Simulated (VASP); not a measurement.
# ScF3: input slips in a relaxation and what they do, part 2 of 2

Some relaxations of ScF3 get a fault in the input on purpose. Which of them show, and how? The starting structure is a measured crystal structure from the Crystallography Open Database. The first relaxation on each setting starts from this cell expanded by 3 % in volume.

VASP 6.6.1.

Results so far: reference 16.32 Å³ an atom; a smearing far too wide 16.41 Å³ an atom.

### 5. Relaxation with the cell held fixed (ISIF = 2)

Level of this step: PBEsol; plane waves and PAW (Sc_sv, F) (VASP).

A slip made on purpose: the cell held fixed (ISIF = 2). Against step 2 the input has ISIF = 2 (also changed: NELM).

INCAR reads:

```
SYSTEM = ScF3
PREC = Accurate
ENCUT = 520
EDIFF = 1E-06
NELM = 60
ISMEAR = 0
SIGMA = 0.03
LREAL = .FALSE.
ALGO = Normal
GGA = PS
NBANDS = 22
LORBIT = 11
LWAVE = .FALSE.
LCHARG = .FALSE.
KPAR = 4
IBRION = 2
NSW = 50
ISIF = 2
EDIFFG = -0.004
```

POSCAR reads:

```
ScF3
1.0
    4.0521798115      0.0000000000      0.0000000000
    0.0000000000      4.0521798115      0.0000000000
    0.0000000000      0.0000000000      4.0521798115
Sc F
1 3
Direct
    0.0000000000      0.0000000000      0.0000000000
    0.0000000000      0.0000000000      0.5000000000
    0.0000000000      0.5000000000      0.0000000000
    0.5000000000      0.0000000000      0.0000000000
```

KPOINTS reads:

```
Automatic mesh
0
Gamma
6 6 6
0 0 0
```

PAW data sets: Sc_sv and F (PBE family, release 64).

On the command line:

```console
$ mpirun -np 4 vasp_std
```

Log:

```text
[... set-up lines as in an earlier step ...]
 entering main loop
       N       E                     dE             d eps       ncg     rms          rms(c)
[... 15 cycles as in an earlier step ...]
   1 F= -.28300324E+02 E0= -.28300324E+02  d E =-.283003E+02
[...]
reached required accuracy - stopping structural energy minimisation
```

It took 13 s on 4 MPI ranks of AMD EPYC 7R43, shared host; peak memory 0.55 GiB.

From OUTCAR (step 5):

```text
  Total       -0.7435046     -0.7435046     -0.7435046      0.0000000     -0.0000000      0.0000000
  in kB      -17.9030943    -17.9030943    -17.9030943      0.0000000     -0.0000000      0.0000000
  external PRESSURE =     -17.9030943 kB  Pullay stress =       0.0000000 kB

 POSITION                                       TOTAL-FORCE (eV/Angst)
 -----------------------------------------------------------------------------------
      0.00000      0.00000      0.00000         0.000000      0.000000      0.000000
      0.00000      0.00000      2.02609         0.000000      0.000000      0.000000
      0.00000      2.02609      0.00000         0.000000      0.000000      0.000000
      2.02609      0.00000      0.00000         0.000000      0.000000      0.000000
 -----------------------------------------------------------------------------------
    total drift:                                0.000000      0.000000      0.000000

  FREE ENERGIE OF THE ION-ELECTRON SYSTEM (eV)
  ---------------------------------------------------
  free  energy   TOTEN  =       -28.3003241775 eV

  energy  without entropy=      -28.3003241775  energy(sigma->0) =      -28.30032418

[... 2 parts as in an earlier step ...]

[... 2 further parts left out ...]
[key lines of the parts left out:]
E-fermi :  -3.4502
```

With the cell held fixed (ISIF = 2) the cell ends at 16.634 Å³ an atom, +1.90 % from the reference.

### 6. Relaxation with a k mesh far too coarse

A slip made on purpose: a k mesh far too coarse. Against step 2 the input has a 2×2×2 mesh (also changed: NELM, NCORE and KPAR).

Edit INCAR of step 5 so:

```diff
@@ -14,6 +14,6 @@
 LCHARG = .FALSE.
-KPAR = 4
+NCORE = 4
 IBRION = 2
 NSW = 50
-ISIF = 2
+ISIF = 3
 EDIFFG = -0.004
```

POSCAR is that of step 5.

KPOINTS reads:

```
Automatic mesh
0
Gamma
2 2 2
0 0 0
```

On the command line:

```console
$ mpirun -np 4 vasp_std
```

Log:

```text
[banner, memory and clock lines left out]
running    4 mpi-ranks, on    1 nodes
[...]
[... a notice as in an earlier step ...]

 LDA part: xc-table for (Slater+PW92), standard interpolation
 POSCAR, INCAR and KPOINTS ok, starting setup
[...]
entering main loop
       N       E                     dE             d eps       ncg     rms          rms(c)
DAV:   1     0.422642255594E+03    0.42264E+03   -0.15724E+04   184   0.149E+03
DAV:   2     0.747972721809E+01   -0.41516E+03   -0.40186E+03   232   0.452E+02
DAV:   3    -0.315344682401E+02   -0.39014E+02   -0.38099E+02   266   0.159E+02
DAV:   4    -0.325511647645E+02   -0.10167E+01   -0.10155E+01   238   0.231E+01
[...]
DAV:  12    -0.280986879660E+02    0.34413E-04   -0.40213E-04   216   0.285E-01    0.156E-02
DAV:  13    -0.280986899908E+02   -0.20248E-05   -0.50235E-05   246   0.737E-02    0.964E-03
DAV:  14    -0.280986900412E+02   -0.50438E-07   -0.88147E-06   216   0.335E-02
   1 F= -.28098690E+02 E0= -.28098690E+02  d E =-.280987E+02
[...]
DAV:   5    -0.281002864300E+02    0.36778E-04   -0.22027E-04   184   0.129E-01    0.255E-02
DAV:   6    -0.281002886839E+02   -0.22539E-05   -0.14156E-05   246   0.471E-02    0.731E-03
DAV:   7    -0.281002892771E+02   -0.59322E-06   -0.16328E-06   120   0.993E-03
   2 F= -.28100289E+02 E0= -.28100289E+02  d E =-.159924E-02
 trial-energy change:   -0.001599  1 .order   -0.001610   -0.005475    0.002254
 step:   0.7066(harm=  0.7083)  dis= 0.00000  next Energy=   -28.100620 (dE=-0.193E-02)
[...]
N       E                     dE             d eps       ncg     rms          rms(c)
DAV:   1    -0.281057874076E+02   -0.54987E-02   -0.12466E-01   212   0.353E+00    0.614E-01
DAV:   2    -0.281011617569E+02    0.46257E-02   -0.19199E-02   200   0.100E+00    0.183E-01
DAV:   3    -0.281007218491E+02    0.43991E-03   -0.82001E-04   216   0.520E-01    0.614E-02
DAV:   4    -0.281006506815E+02    0.71168E-04   -0.15959E-04   230   0.156E-01    0.275E-02
DAV:   5    -0.281006444957E+02    0.61858E-05   -0.19123E-05   200   0.394E-02    0.626E-03
DAV:   6    -0.281006440315E+02    0.46418E-06   -0.53018E-07   112   0.949E-03
   3 F= -.28100644E+02 E0= -.28100644E+02  d E =-.195399E-02
[...]
reached required accuracy - stopping structural energy minimisation
```

Wall time 6.4 s (4 MPI ranks); peak memory 0.3 GiB.

OUTCAR, selected parts (step 6):

```text
  Total       -0.0042550     -0.0042550     -0.0042550     -0.0000000      0.0000000      0.0000000
  in kB       -0.1034837     -0.1034837     -0.1034837     -0.0000000      0.0000000      0.0000000
  external PRESSURE =      -0.1034837 kB  Pullay stress =       0.0000000 kB

 POSITION                                       TOTAL-FORCE (eV/Angst)
 -----------------------------------------------------------------------------------
      0.00000      0.00000      0.00000        -0.000000      0.000000      0.000000
      0.00000     -0.00000      2.01937         0.000000     -0.000000      0.000000
      0.00000      2.01937      0.00000         0.000000      0.000000      0.000000
      2.01937     -0.00000     -0.00000        -0.000000      0.000000      0.000000
 -----------------------------------------------------------------------------------
    total drift:                               -0.000000      0.000000      0.000000

  FREE ENERGIE OF THE ION-ELECTRON SYSTEM (eV)
  ---------------------------------------------------
  free  energy   TOTEN  =       -28.1006440315 eV

  energy  without entropy=      -28.1006440315  energy(sigma->0) =      -28.10064403

[... 1 part as in an earlier step ...]

[... 3 further parts left out ...]
[key lines of the parts left out:]
E-fermi :  -3.3903
```

With a k mesh far too coarse the cell ends at 16.469 Å³ an atom, +0.89 % from the reference.

### 7. All runs side by side

| run | ended | volume (Å³/atom) | change (%) | pressure left (GPa) | core minutes |
| --- | --- | --- | --- | --- | --- |
| reference | converged | 16.324 | - | 0.01 | 1.08 |
| a smearing far too wide | converged | 16.408 | 0.51 | 0.0 | 0.947 |
| too few electronic steps | not converged | - | - | - | 7.21 |
| the cell held fixed (ISIF = 2) | converged | 16.634 | 1.9 | -1.79 | 0.88 |
| a k mesh far too coarse | converged | 16.469 | 0.89 | -0.01 | 0.427 |

Core minutes are wall time times ranks, summed over the relaxations behind a row (those for a bulk modulus apart), on shared hosts.

### 8. Summary of results

```yaml
volume_of_the_reference: 16.32 Å³/atom
volume_against_the_reference_a_smearing_far_too_wide: +0.51 %
volume_against_the_reference_the_cell_held_fixed: +1.90 %
volume_against_the_reference_a_k_mesh_far_too_coarse: +0.89 %
run_with_too_few_electronic_steps: not converged
```

In words: The run with too few electronic steps didn't converge. Finished, but with signs in the output that stand out against the reference: a smearing far too wide, with the volume changed by +0.5 % (signs: a large entropy term in the energy); the cell held fixed (ISIF = 2), with the volume kept at the input's, +1.9 % from the reference (signs: a stress of up to 1.8 GPa). Finished, and of the signs looked for here (warnings, stress, forces, entropy, moments, translations away from zero, imaginary modes) none stands out against the reference by the marks set here, though the cell is off: a k mesh far too coarse, with the volume changed by +0.9 %. Further runs on this material are not shown.

[Lines on the potential files, build, host, timing and source positions are cut from VASP's logs without a mark.]

[Logs are printed without paths, hosts, clocks, repeated set-up lines and the standing remarks that a program may print on its own settings, such as how far it seeks lower states.]

[Hosts, paths, dates, database ids (printed as entryN), source tags and the programs' standing remarks are cut or masked in the printed files.]
